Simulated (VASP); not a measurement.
# RPA total energies of Li2O, part 3 of 6

Wanted: where the RPA puts the energy minimum of Li2O. The scan starts from a database cell, scaled to the smallest volume of the series. The cell is of the fluorite type, one of the forms listed for this formula. The start is a cell from a database of measured crystal structures.

VASP 6.6.1, plane waves and PAW; the level of theory is named at each step.

So far. Step 8 (Comparison: HSE06, volume ratio 0.94): Its energy is -5.5590 eV an atom, on a zero of its own. Step 9 (Orbitals, volume ratio 0.97): The run ends at a pressure of 4.61 GPa.

## 10. Exact exchange, volume ratio 0.97

This step: Hartree-Fock energy on PBE orbitals; plane waves and PAW (O_GW, Li_GW) (VASP 6.6.1).

Exact exchange at this point.

Contents of INCAR:

```
SYSTEM = Li2O
PREC = Accurate
ENCUT = 560
ISMEAR = 0
SIGMA = 0.05
LREAL = .FALSE.
GGA = PE
NBANDS = 10
ALGO = Eigenval
NELM = 1
LHFCALC = .TRUE.
AEXX = 1
ALDAC = 0
AGGAC = 0
PRECFOCK = Normal
LWAVE = .FALSE.
LCHARG = .FALSE.
```

Contents of POSCAR:

```
Li2O
1.0
    0.0000000000      2.2817155798      2.2817155798
    2.2817155798      0.0000000000      2.2817155798
    2.2817155798      2.2817155798      0.0000000000
O Li
1 2
Direct
    0.0000000000      0.0000000000      0.0000000000
    0.7500000000      0.7500000000      0.7500000000
    0.2500000000      0.2500000000      0.2500000000
```

Contents of KPOINTS:

```
Automatic mesh
0
Gamma
4 4 4
0 0 0
```

The projector-augmented-wave data sets are O_GW and Li_GW (PBE family, release 64).

The run starts from files that an earlier step left in the folder.

Started as:

```sh
$ mpirun -np 8 vasp_std
```

Output:

```text
[banner, memory and clock lines left out]
running    8 mpi-ranks, on    1 nodes
[...]
[... a notice as in an earlier step ...]

 LDA part: xc-table for (Slater+PW92), standard interpolation
 [... a notice as in an earlier step ...]

 found WAVECAR, reading the header
  number of bands has changed, file:    10 present:    16
  trying to continue reading WAVECAR, but it might fail
 POSCAR, INCAR and KPOINTS ok, starting setup
[...]
reading WAVECAR
 random initialization beyond band           10
 the WAVECAR file was read successfully
 initial charge from wavefunction
 entering main loop
       N       E                     dE             d eps       ncg     rms          rms(c)
EIG:   1    -0.252748081716E+02   -0.25275E+02    0.00000E+00     0   0.000E+00
   1 F= -.25274808E+02 E0= -.25274808E+02  d E =-.129049E-17
```

The job ended after 5.8 s (8 MPI ranks of Intel Xeon 6975P-C (Granite Rapids), shared host; peak memory 0.86 GiB).

From OUTCAR (step 10):

```text
 POSITION                                       TOTAL-FORCE (eV/Angst)
 -----------------------------------------------------------------------------------
      0.00000      0.00000      0.00000         0.000000      0.000000      0.000000
      3.42257      3.42257      3.42257         0.000000      0.000000      0.000000
      1.14086      1.14086      1.14086        -0.000000     -0.000000     -0.000000
 -----------------------------------------------------------------------------------
    total drift:                                0.000000      0.000000      0.000000

  FREE ENERGIE OF THE ION-ELECTRON SYSTEM (eV)
  ---------------------------------------------------
  free  energy   TOTEN  =       -25.2748081716 eV

  energy  without entropy=      -25.2748081716  energy(sigma->0) =      -25.27480817

[... 2 parts as in an earlier step ...]

[... 1 further part left out ...]
[key lines of the parts left out:]
E-fermi :  -1.8971
```

The Hartree-Fock energy on these orbitals is -8.4249 eV an atom.

## 11. Empty bands, volume ratio 0.97

This step: PBE; plane waves and PAW (O_GW, Li_GW) (VASP 6.6.1).

The empty bands are made again, for the run that follows.

Contents of INCAR:

```
SYSTEM = Li2O
PREC = Accurate
ENCUT = 560
ISMEAR = 0
SIGMA = 0.05
LREAL = .FALSE.
GGA = PE
NBANDS = 720
ALGO = Exact
NELM = 1
LWAVE = .TRUE.
LCHARG = .FALSE.
LOPTICS = .TRUE.
NEDOS = 1000
CSHIFT = 0.1
```

POSCAR is that of step 10.

KPOINTS is that of step 10.

Started as:

```sh
$ mpirun -np 8 vasp_std
```

Output:

```text
[banner, memory and clock lines left out]
running    8 mpi-ranks, on    1 nodes
[...]
[... a notice as in an earlier step ...]

 LDA part: xc-table for (Slater+PW92), standard interpolation
 found WAVECAR, reading the header
  number of bands has changed, file:    10 present:   720
  trying to continue reading WAVECAR, but it might fail
 POSCAR, INCAR and KPOINTS ok, starting setup
[...]
reading WAVECAR
 random initialization beyond band           10
 the WAVECAR file was read successfully
 initial charge from wavefunction
 entering main loop
       N       E                     dE             d eps       ncg     rms          rms(c)
DIA:   1    -0.142991520501E+02   -0.14299E+02    0.00000E+00     0   0.000E+00
   1 F= -.14299152E+02 E0= -.14299152E+02  d E =-.636202E-82
 writing wavefunctions
 optical routines
 imaginary and real dielectric function
 recalculating local potential from charge density
 direction            1
 direction            2
 direction            3
```

Elapsed: 4.2 s, on 8 MPI ranks; peak memory 1 GiB.

Parts of OUTCAR (step 11):

```text
  Total        0.6839467      0.6839467      0.6839467      0.0000000      0.0000000     -0.0000000
  in kB       46.1230802     46.1230802     46.1230802      0.0000000      0.0000000     -0.0000000
  external PRESSURE =      46.1230802 kB  Pullay stress =       0.0000000 kB

 POSITION                                       TOTAL-FORCE (eV/Angst)
 -----------------------------------------------------------------------------------
      0.00000      0.00000      0.00000        -0.000000     -0.000000     -0.000000
      3.42257      3.42257      3.42257         0.000000      0.000000      0.000000
      1.14086      1.14086      1.14086        -0.000000     -0.000000     -0.000000
 -----------------------------------------------------------------------------------
    total drift:                                0.000000     -0.000000     -0.000000

  FREE ENERGIE OF THE ION-ELECTRON SYSTEM (eV)
  ---------------------------------------------------
  free  energy   TOTEN  =       -14.2991520501 eV

  energy  without entropy=      -14.2991520501  energy(sigma->0) =      -14.29915205

[... 1 part as in an earlier step ...]

[... 2 further parts left out ...]
[key lines of the parts left out:]
E-fermi :  -1.5154
```

WAVECAR now holds 720 bands for 8 electrons.

## 12. RPA correlation, volume ratio 0.97

This step: RPA correlation on PBE orbitals; plane waves and PAW (O_GW, Li_GW) (VASP 6.6.1).

RPA correlation at this point.

Contents of INCAR:

```
SYSTEM = Li2O
PREC = Accurate
ENCUT = 560
ISMEAR = 0
SIGMA = 0.05
LREAL = .FALSE.
GGA = PE
NBANDS = 720
ALGO = ACFDT
ENCUTGW = 200
NOMEGA = 12
PRECFOCK = Fast
LWAVE = .FALSE.
LCHARG = .FALSE.
```

POSCAR is that of step 11.

KPOINTS is that of step 11.

Started as:

```sh
$ mpirun -np 8 vasp_std
```

Output:

```text
[banner, memory and clock lines left out]
running    8 mpi-ranks, on    1 nodes
[...]
[... a notice as in an earlier step ...]

 LDA part: xc-table for (Slater+PW92), standard interpolation
 found WAVECAR, reading the header
 POSCAR, INCAR and KPOINTS ok, starting setup
[...]
reading WAVECAR
 the WAVECAR file was read successfully
 initial charge from wavefunction
 available memory per node:     43.03 GB, setting MAXMEM to     44062

 The Fermi energy was updated, please check that it is located mid-gap
 values below the HOMO (VB) or above the LUMO (CB) will cause erroneous energies
 E-fermi :   0.3364

 the WAVEDER file was read successfully
 set NWRITE>2 for more details about minimax calculation
 number of imaginary grid points requested:      12
 number of distinct grids requested:  1
 quadrature errors minimized for energies in [ 0.505E+01, 0.571E+03 ]
 bosonic grid (T=0, re) determined with error: 0.2449E-08
 bosonic grid (re): 0.2449E-08
[...]
NQ=   2    0.2500    0.0000    0.0000,
|.........|.........|.........|.........
 performed       4398000 updates of chi_q(r,r)
 total number of BLAS operations        898.49 Gflops
NQ=   3    0.5000    0.0000    0.0000,
|.........|.........|.........|.........
 performed       6597000 updates of chi_q(r,r)
 total number of BLAS operations       1326.72 Gflops
NQ=   4    0.2500    0.2500    0.0000,
|.........|.........|.........|.........
 performed       8796000 updates of chi_q(r,r)
 total number of BLAS operations       1717.38 Gflops
NQ=   5    0.5000    0.2500    0.0000,
|.........|.........|.........|.........
 performed      10995000 updates of chi_q(r,r)
 total number of BLAS operations       2134.69 Gflops
NQ=   6   -0.2500    0.2500    0.0000,
|.........|.........|.........|.........
 performed      13194000 updates of chi_q(r,r)
 total number of BLAS operations       2562.92 Gflops
NQ=   7    0.5000    0.5000    0.0000,
|.........|.........|.........|.........
 performed      15393000 updates of chi_q(r,r)
 total number of BLAS operations       2958.84 Gflops
NQ=   8   -0.2500    0.5000    0.2500,
|.........|.........|.........|.........
 performed      17592000 updates of chi_q(r,r)
 total number of BLAS operations       3387.06 Gflops
 entering main loop
```

It took 29 s on 8 MPI ranks; peak memory 1.6 GiB.

OUTCAR, selected parts (step 12):

```text
      cutoff energy     smooth cutoff   RPA   correlation   Hartree contr. to MP2
---------------------------------------------------------------------------------
            200.000           160.000      -10.2894872985      -16.6753160696
            190.476           152.381      -10.1482813324      -16.4835234054
            181.406           145.125      -10.0002202013      -16.2789590800
            172.768           138.214       -9.8462240983      -16.0622901220
            164.541           131.632       -9.6880652793      -15.8357306740
            156.705           125.364       -9.5206647348      -15.5917099860
            149.243           119.394       -9.3484603668      -15.3360414474
            142.136           113.709       -9.1719818610      -15.0692182894
  linear regression

[... 2 parts as in an earlier step ...]

[... 2 further parts left out ...]
[key lines of the parts left out:]
E-fermi :   0.3364
```

Extrapolated by the program to an infinite response cutoff, the correlation energy is -3.9805 eV an atom, -10 meV against the point before. With exact exchange the total is -12.4054 eV an atom.

## 13. Comparison: r2SCAN, volume ratio 0.97

This step: r2SCAN; plane waves and PAW (O_GW, Li_GW) (VASP 6.6.1).

The comparison at this point.

Contents of INCAR:

```
SYSTEM = Li2O
PREC = Accurate
ENCUT = 560
EDIFF = 1E-06
NELM = 100
ISMEAR = 0
SIGMA = 0.05
LREAL = .FALSE.
ALGO = Normal
METAGGA = R2SCAN
LASPH = .TRUE.
NBANDS = 10
LWAVE = .FALSE.
LCHARG = .FALSE.
KPAR = 8
```

POSCAR is that of step 12.

KPOINTS is that of step 12.

Started as:

```sh
$ mpirun -np 8 vasp_std
```

Output:

```text
[banner, memory and clock lines left out]
running    8 mpi-ranks, on    1 nodes
[...]
[... a notice as in an earlier step ...]

 [... a notice as in an earlier step ...]

 LDA part: xc-table for (None), standard interpolation
 POSCAR, INCAR and KPOINTS ok, starting setup
[...]
entering main loop
       N       E                     dE             d eps       ncg     rms          rms(c)
DAV:   1     0.263048311125E+02    0.26305E+02   -0.37255E+03   160   0.748E+02
DAV:   2    -0.186684546042E+02   -0.44973E+02   -0.36839E+02   192   0.193E+02
DAV:   3    -0.205067064167E+02   -0.18383E+01   -0.18324E+01   224   0.376E+01
DAV:   4    -0.205214684185E+02   -0.14762E-01   -0.14761E-01   182   0.325E+00
[...]
DAV:  11    -0.166263535599E+02    0.41841E-04   -0.93060E-05   166   0.135E-01    0.191E-02
DAV:  12    -0.166263466591E+02    0.69007E-05   -0.33124E-05   236   0.616E-02    0.408E-03
DAV:  13    -0.166263458160E+02    0.84319E-06   -0.12552E-06   160   0.145E-02
   1 F= -.16626346E+02 E0= -.16626346E+02  d E =-.103391E-10
```

It took 7.8 s on 8 MPI ranks; peak memory 1.2 GiB.

From OUTCAR (step 13):

```text
  Total        0.2784787      0.2784787      0.2784787      0.0000000      0.0000000      0.0000000
  in kB       18.7796721     18.7796721     18.7796721      0.0000000      0.0000000      0.0000000
  external PRESSURE =      18.7796721 kB  Pullay stress =       0.0000000 kB

 POSITION                                       TOTAL-FORCE (eV/Angst)
 -----------------------------------------------------------------------------------
      0.00000      0.00000      0.00000         0.000000     -0.000000      0.000000
      3.42257      3.42257      3.42257         0.000000      0.000000      0.000000
      1.14086      1.14086      1.14086        -0.000000     -0.000000     -0.000000
 -----------------------------------------------------------------------------------
    total drift:                               -0.000000     -0.000000     -0.000000

  FREE ENERGIE OF THE ION-ELECTRON SYSTEM (eV)
  ---------------------------------------------------
  free  energy   TOTEN  =       -16.6263458160 eV

  energy  without entropy=      -16.6263458159  energy(sigma->0) =      -16.62634582

[... 2 parts as in an earlier step ...]

[... 1 further part left out ...]
[key lines of the parts left out:]
E-fermi :  -2.3849
```

Its energy is -5.5421 eV an atom, on a zero of its own.

## 14. Orbitals for comparison: HSE06, volume ratio 0.97

This step: PBE; plane waves and PAW (O_GW, Li_GW) (VASP 6.6.1).

Starting orbitals, as before.

Contents of INCAR:

```
SYSTEM = Li2O
PREC = Accurate
ENCUT = 560
EDIFF = 1E-05
NELM = 100
ISMEAR = 0
SIGMA = 0.05
LREAL = .FALSE.
ALGO = Normal
GGA = PE
NBANDS = 10
LORBIT = 11
LWAVE = .TRUE.
LCHARG = .FALSE.
KPAR = 8
```

POSCAR is that of step 13.

KPOINTS is that of step 13.

Started as:

```sh
$ mpirun -np 8 vasp_std
```

Output:

```text
[... set-up lines as in an earlier step ...]
 entering main loop
       N       E                     dE             d eps       ncg     rms          rms(c)
[... 10 cycles as in an earlier step ...]
DAV:  11    -0.142991529486E+02   -0.24084E-05   -0.29798E-05   182   0.490E-02
   1 F= -.14299153E+02 E0= -.14299153E+02  d E =-.106931E-16
 writing wavefunctions
```

Elapsed: 2.6 s, on 8 MPI ranks; peak memory 1.2 GiB.

Parts of OUTCAR (step 14):

```text
  Total        0.6612326      0.6612326      0.6612326     -0.0000000     -0.0000000      0.0000000
  in kB       44.5913220     44.5913220     44.5913220     -0.0000000     -0.0000000      0.0000000
  external PRESSURE =      44.5913220 kB  Pullay stress =       0.0000000 kB

 POSITION                                       TOTAL-FORCE (eV/Angst)
 -----------------------------------------------------------------------------------
      0.00000      0.00000      0.00000        -0.000000     -0.000000     -0.000000
      3.42257      3.42257      3.42257        -0.000000     -0.000000     -0.000000
      1.14086      1.14086      1.14086         0.000000      0.000000      0.000000
 -----------------------------------------------------------------------------------
    total drift:                                0.000000     -0.000000     -0.000000

  FREE ENERGIE OF THE ION-ELECTRON SYSTEM (eV)
  ---------------------------------------------------
  free  energy   TOTEN  =       -14.2991529486 eV

  energy  without entropy=      -14.2991529486  energy(sigma->0) =      -14.29915295

[... 2 parts as in an earlier step ...]

[... 1 further part left out ...]
[key lines of the parts left out:]
E-fermi :  -1.9043
```

The run ends at a pressure of 4.46 GPa.

## 15. Comparison: HSE06, volume ratio 0.97

This step: HSE06; plane waves and PAW (O_GW, Li_GW) (VASP 6.6.1).

The comparison at this point.

Contents of INCAR:

```
SYSTEM = Li2O
PREC = Accurate
ENCUT = 560
EDIFF = 1E-06
NELM = 100
ISMEAR = 0
SIGMA = 0.05
LREAL = .FALSE.
ALGO = Normal
LHFCALC = .TRUE.
AEXX = 0.25
GGA = PE
HFSCREEN = 0.2
LASPH = .TRUE.
NBANDS = 10
PRECFOCK = Fast
LWAVE = .FALSE.
LCHARG = .FALSE.
KPAR = 8
```

POSCAR is that of step 14.

KPOINTS is that of step 14.

The WAVECAR or CHGCAR of an earlier step is read.

Started as:

```sh
$ mpirun -np 8 vasp_std
```

Output:

```text
[... set-up lines as in an earlier step ...]
 entering main loop
       N       E                     dE             d eps       ncg     rms          rms(c)
DAV:   1    -0.166916189035E+02   -0.16692E+02   -0.34069E-01   172   0.740E+00    0.330E-01
DAV:   2    -0.166920301737E+02   -0.41127E-03   -0.54646E-03   226   0.870E-01    0.231E-01
DAV:   3    -0.166913758898E+02    0.65428E-03   -0.11011E-03   206   0.178E-01    0.157E-01
DAV:   4    -0.166911672527E+02    0.20864E-03   -0.10058E-04   174   0.207E-01    0.910E-02
DAV:   5    -0.166910969646E+02    0.70288E-04   -0.48644E-05   172   0.149E-01    0.484E-02
DAV:   6    -0.166910770325E+02    0.19932E-04   -0.10640E-05   170   0.652E-02    0.276E-02
DAV:   7    -0.166910715616E+02    0.54709E-05   -0.45099E-06   166   0.304E-02    0.166E-02
DAV:   8    -0.166910704023E+02    0.11593E-05   -0.16362E-06   154   0.197E-02    0.100E-02
DAV:   9    -0.166910704486E+02   -0.46371E-07   -0.53279E-07   118   0.132E-02
   1 F= -.16691070E+02 E0= -.16691070E+02  d E =-.128041E-11
```

Elapsed: 11 s, on 8 MPI ranks; peak memory 1.9 GiB.

OUTCAR, selected parts (step 15):

```text
 POSITION                                       TOTAL-FORCE (eV/Angst)
 -----------------------------------------------------------------------------------
      0.00000      0.00000      0.00000         0.000000      0.000000      0.000000
      3.42257      3.42257      3.42257        -0.000000     -0.000000     -0.000000
      1.14086      1.14086      1.14086         0.000000      0.000000      0.000000
 -----------------------------------------------------------------------------------
    total drift:                                0.000000      0.000000      0.000000

  FREE ENERGIE OF THE ION-ELECTRON SYSTEM (eV)
  ---------------------------------------------------
  free  energy   TOTEN  =       -16.6910704486 eV

  energy  without entropy=      -16.6910704486  energy(sigma->0) =      -16.69107045

[... 2 parts as in an earlier step ...]

[... 1 further part left out ...]
[key lines of the parts left out:]
E-fermi :  -3.2083
```

Its energy is -5.5637 eV an atom, on a zero of its own.

## 16. Orbitals, volume ratio 1

This step: PBE; plane waves and PAW (O_GW, Li_GW) (VASP 6.6.1).

The same chain follows at a volume ratio of 1.

Contents of INCAR:

```
SYSTEM = Li2O
PREC = Accurate
ENCUT = 560
EDIFF = 1E-08
NELM = 100
ISMEAR = 0
SIGMA = 0.05
LREAL = .FALSE.
ALGO = Normal
GGA = PE
NBANDS = 10
LORBIT = 11
LWAVE = .TRUE.
LCHARG = .FALSE.
KPAR = 8
```

Contents of POSCAR:

```
Li2O
1.0
    0.0000000000      2.3050000000      2.3050000000
    2.3050000000      0.0000000000      2.3050000000
    2.3050000000      2.3050000000      0.0000000000
O Li
1 2
Direct
    0.0000000000      0.0000000000      0.0000000000
    0.7500000000      0.7500000000      0.7500000000
    0.2500000000      0.2500000000      0.2500000000
```

KPOINTS is that of step 15.

Started as:

```sh
$ mpirun -np 8 vasp_std
```

Output:

```text
[... set-up lines as in an earlier step ...]
 entering main loop
       N       E                     dE             d eps       ncg     rms          rms(c)
DAV:   1     0.267269582706E+02    0.26727E+02   -0.36961E+03   160   0.736E+02
DAV:   2    -0.139053298372E+02   -0.40632E+02   -0.36818E+02   200   0.185E+02
DAV:   3    -0.159971066171E+02   -0.20918E+01   -0.20859E+01   220   0.367E+01
DAV:   4    -0.160123058122E+02   -0.15199E-01   -0.15199E-01   194   0.324E+00
[...]
DAV:  13    -0.143139621964E+02   -0.58743E-07   -0.96875E-08   174   0.301E-03    0.171E-04
DAV:  14    -0.143139622289E+02   -0.32405E-07   -0.36250E-09   102   0.649E-04    0.139E-04
DAV:  15    -0.143139622344E+02   -0.55711E-08   -0.18691E-09    86   0.677E-04
   1 F= -.14313962E+02 E0= -.14313962E+02  d E =-.255377E-13
 writing wavefunctions
```

Elapsed: 3.6 s, on 8 MPI ranks; peak memory 1.2 GiB; 18 s of CPU time.

Parts of OUTCAR (step 16):

```text
  Total        0.2684272      0.2684272      0.2684272      0.0000000      0.0000000     -0.0000000
  in kB       17.5587813     17.5587813     17.5587813      0.0000000      0.0000000     -0.0000000
  external PRESSURE =      17.5587813 kB  Pullay stress =       0.0000000 kB

 POSITION                                       TOTAL-FORCE (eV/Angst)
 -----------------------------------------------------------------------------------
      0.00000      0.00000      0.00000         0.000000     -0.000000     -0.000000
      3.45750      3.45750      3.45750         0.000000      0.000000      0.000000
      1.15250      1.15250      1.15250        -0.000000     -0.000000     -0.000000
 -----------------------------------------------------------------------------------
    total drift:                                0.000000     -0.000000     -0.000000

  FREE ENERGIE OF THE ION-ELECTRON SYSTEM (eV)
  ---------------------------------------------------
  free  energy   TOTEN  =       -14.3139622344 eV

  energy  without entropy=      -14.3139622344  energy(sigma->0) =      -14.31396223

[... 1 part as in an earlier step ...]

[... 2 further parts left out ...]
[key lines of the parts left out:]
E-fermi :  -1.9964
```

The run ends at a pressure of 1.76 GPa.

(Part 3 of 6 ends here.)

[Lines on the potential files, build, host, timing and source positions are cut from VASP's logs without a mark.]

[Logs are printed without paths, hosts, clocks, repeated set-up lines and the standing remarks that a program may print on its own settings, such as how far it seeks lower states.]

[Hosts, paths, dates, database ids (printed as entryN), source tags and the programs' standing remarks are cut or masked in the printed files.]

[Pressures printed for these runs are not shown converged in the cutoff: they can be off by several GPa and have the wrong sign.]
